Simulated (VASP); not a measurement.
# La3In: the relaxed cell at several levels, part 3 of 3

Aim: relax La3In at several levels and hold each cell against experiment. LASPH is on for some levels and off for others; the table marks which. The start is a cell from a database of measured crystal structures.

VASP 6.6.1, plane waves and PAW; the level of theory is named at each step.

Still holding for the runs below: The k-mesh is coarse for a metal.

So far. Step 4 (Relaxation with PBE): It ends at 32.68 Å³/atom, -0.6 % from the start, with 0.03 GPa left. The conventional cell has a = 5.075 Å. Step 5 (Relaxation with r2SCAN): It ends at 32.60 Å³/atom, -0.8 % from the start, with 0.00 GPa left. The conventional cell has a = 5.071 Å.

### Step 6. Relaxation with PBEsol + D3(BJ)

This step: PBEsol with D3(BJ); plane waves and PAW (La, In_d) (VASP 6.6.1).

A dispersion term adds the long-range attraction that semilocal functionals lack. D3 with Becke-Johnson damping keeps a finite attraction at short range.

The input, INCAR:

```
SYSTEM = La3In
PREC = Accurate
ENCUT = 520
EDIFF = 1E-06
NELM = 100
ISMEAR = -1
SIGMA = 0.05
LREAL = .FALSE.
ALGO = Normal
GGA = PS
IVDW = 12
NBANDS = 29
LORBIT = 11
LWAVE = .FALSE.
LCHARG = .FALSE.
KPAR = 2
IBRION = 2
NSW = 60
ISIF = 3
EDIFFG = -0.01
```

The input, POSCAR:

```
La3In
1.0
    5.0854000000      0.0000000000      0.0000000000
    0.0000000000      5.0854000000      0.0000000000
    0.0000000000      0.0000000000      5.0854000000
La In
3 1
Direct
    0.0000000000      0.5000000000      0.5000000000
    0.5000000000      0.0000000000      0.5000000000
    0.5000000000      0.5000000000      0.0000000000
    0.0000000000      0.0000000000      0.0000000000
```

The input, KPOINTS:

```
Automatic mesh
0
Gamma
4 4 4
0 0 0
```

Potentials, in the order of the species: La and In_d (PBE family, release 64).

Launch:

```
$ mpirun -np 2 vasp_std
```

Output:

```text
[banner, memory and clock lines left out]
running    2 mpi-ranks, on    1 nodes
[...]
[... a notice as in an earlier step ...]

 LDA part: xc-table for (Slater+PW92), standard interpolation
 POSCAR, INCAR and KPOINTS ok, starting setup
[...]
entering main loop
       N       E                     dE             d eps       ncg     rms          rms(c)
[... 16 cycles as in an earlier step ...]
   1 F= -.22176167E+02 E0= -.22141587E+02  d E =-.221762E+02
[...]
N       E                     dE             d eps       ncg     rms          rms(c)
DAV:   1    -0.282998622175E+02   -0.80755E+01   -0.24129E+02   635   0.146E+02    0.167E+01
DAV:   2    -0.217938653747E+02    0.65060E+01   -0.27642E+01   825   0.746E+01    0.665E+00
DAV:   3    -0.201228316624E+02    0.16710E+01   -0.68960E+00   775   0.240E+01    0.251E+00
DAV:   4    -0.201433220534E+02   -0.20490E-01   -0.94742E-01  1003   0.770E+00    0.124E+00
[...]
DAV:  12    -0.201618969184E+02   -0.50705E-05   -0.52637E-05   904   0.499E-02    0.481E-03
DAV:  13    -0.201618985976E+02   -0.16792E-05   -0.13355E-05   920   0.248E-02    0.169E-03
DAV:  14    -0.201618987923E+02   -0.19468E-06   -0.13045E-06   529   0.134E-02
   2 F= -.22451034E+02 E0= -.22420973E+02  d E =-.274867E+00
 trial-energy change:   -0.274867  1 .order   -0.247248   -0.642165    0.147670
 step:   0.8411(harm=  0.8130)  dis= 0.00000  next Energy=   -22.462657 (dE=-0.286E+00)
[...]
N       E                     dE             d eps       ncg     rms          rms(c)
DAV:   1    -0.204342199362E+02   -0.27232E+00   -0.64949E+00   674   0.262E+01    0.246E+00
DAV:   2    -0.202759680766E+02    0.15825E+00   -0.66483E-01   879   0.127E+01    0.113E+00
DAV:   3    -0.202332500585E+02    0.42718E-01   -0.30723E-01   830   0.556E+00    0.428E-01
DAV:   4    -0.202327501097E+02    0.49995E-03   -0.25782E-02  1022   0.176E+00    0.208E-01
[...]
DAV:   8    -0.202325094125E+02   -0.10308E-04   -0.54808E-05  1027   0.628E-02    0.122E-02
DAV:   9    -0.202325114742E+02   -0.20617E-05   -0.32873E-05   875   0.361E-02    0.568E-03
DAV:  10    -0.202325114248E+02    0.49417E-07   -0.65827E-06   902   0.198E-02
   3 F= -.22463380E+02 E0= -.22432770E+02  d E =-.287213E+00
[...]
reached required accuracy - stopping structural energy minimisation
```

Elapsed: 88 s, on 2 MPI ranks of AMD EPYC 7R43, shared host; peak memory 0.49 GiB.

OUTCAR, selected parts (step 6):

```text
 Edisp (eV)   -2.28914

 Edisp (eV)   -2.23087

  Total       0.00979     0.00979     0.00979    -0.00000    -0.00000    -0.00000
  in kB       0.13598     0.13598     0.13598    -0.00000    -0.00000    -0.00000
  external pressure =        0.14 kB  Pullay stress =        0.00 kB

 POSITION                                       TOTAL-FORCE (eV/Angst)
 -----------------------------------------------------------------------------------
     -0.00000      2.43404      2.43404        -0.000000     -0.000000      0.000000
      2.43404     -0.00000      2.43404        -0.000000     -0.000000      0.000000
      2.43404      2.43404      0.00000         0.000000      0.000000      0.000000
      0.00000      0.00000      0.00000         0.000000      0.000000      0.000000
 -----------------------------------------------------------------------------------
    total drift:                                0.000000     -0.000000     -0.000000

  FREE ENERGIE OF THE ION-ELECTRON SYSTEM (eV)
  ---------------------------------------------------
  free  energy   TOTEN  =       -22.4633800081 eV

  energy  without entropy=      -22.4021603634  energy(sigma->0) =      -22.43277019

[... 2 parts as in an earlier step ...]

[... 2 further parts left out ...]
[key lines of the parts left out:]
E-fermi :   9.3005
```

Dispersion corrections of this kind ignore metallic screening and tend to overbind metals.

It ends at 28.84 Å³/atom, -12.3 % from the start, with 0.01 GPa left. The conventional cell has a = 4.868 Å. That is far more than a functional's usual error. Against plain PBEsol, the dispersion term moves a by -2.1 %.

### Step 7. The cells as a table

This step: relaxed cells at several levels; plane waves and PAW (VASP 6.6.1).

No new run; the numbers come from the runs before.

Lengths are those of the conventional cell; cost is the wall time of each run, as given at its step, times its ranks, without the set-up around it; LASPH differs between rows, which moves results and costs too. Results by level, by row:

| level | volume (Å³/atom) | change from the start (%) | a (Å) | cost (core minutes) | LASPH |
| --- | --- | --- | --- | --- | --- |
| PBEsol | 30.69 | -6.7 | 4.97 | 3.67 | off |
| LDA | 29.62 | -9.9 | 4.911 | 2.67 | off |
| PBE | 32.68 | -0.6 | 5.075 | 1.73 | off |
| r2SCAN | 32.6 | -0.8 | 5.071 | 8.97 | on |
| PBEsol + D3(BJ) | 28.84 | -12.3 | 4.868 | 2.93 | off |

### Step 8. Results

```yaml
volume_pbesol: 30.69 Å³/atom
volume_lda: 29.62 Å³/atom
volume_pbe: 32.68 Å³/atom
volume_r2scan: 32.60 Å³/atom
volume_pbesol_d3_bj: 28.84 Å³/atom
```

**Reading.** For La3In the levels give volumes between 28.84 Å³/atom (PBEsol + D3(BJ)) and 32.68 Å³/atom (PBE), a spread of 13.3 %, while the cost of the finished runs spans a factor of 5.2. Within 1 % of experiment on every length: PBE and r2SCAN. The nearest, PBE, is among the cheap ones. Thermal and zero-point expansion, often some tenths of a per cent in length, bear on this order: with the measured lengths lowered by an assumed 0.4 % the nearest becomes r2SCAN. The costs hold the number of ionic steps as well as the price of the functional. Adding D3(BJ) to PBEsol changes the volume by -6.0 % (a by -2.1 %). Pairwise corrections of the D and TS kind ignore the screening in a metal, so they may overbind here. Within 0.02 Å all end in space group Pm-3m; the runs can't lower the symmetry of the start. The k-sampling is coarse for a metal, so the Fermi level, pressures and the shape of the cell carry errors. LASPH is on for some levels and off for others, so differences between them are not the functional's alone. Each is a single relaxation on the plane waves of the start cell, so larger changes of volume carry a basis-set error that was not tested here.

Computed beside measured:

| quantity | measured | PBEsol | LDA | PBE | r2SCAN | PBEsol + D3(BJ) |
| --- | --- | --- | --- | --- | --- | --- |
| lattice constant a (Å) | 5.0785 | 4.970 (-2.1 %) | 4.911 (-3.3 %) | 5.075 (-0.1 %) | 5.071 (-0.1 %) | 4.868 (-4.1 %) |

Measured values from arxiv:2410.10443 (2024).

How well it matches: For the lattice constant a, of the levels listed nearest comes PBE (-0.1 %, good agreement) and farthest PBEsol + D3(BJ) (-4.1 %, a clear miss). The grades are ours: good and fair within 0.7 and 1.5 % for the lattice constant a. For lattice constants the calculation has a static lattice, without zero-point motion or thermal expansion.

[Lines on the potential files, build, host, timing and source positions are cut from VASP's logs without a mark.]

[Logs are printed without paths, hosts, clocks, repeated set-up lines and the standing remarks that a program may print on its own settings, such as how far it seeks lower states.]

[Hosts, paths, dates, database ids (printed as entryN), source tags and the programs' standing remarks are cut or masked in the printed files.]

[A measured line is paired with the nearest computed mode of its activity, which favours agreement.]

[In band tables of VASP the shares of atoms and orbitals are scaled to a sum of 1 inside the atoms' spheres.]
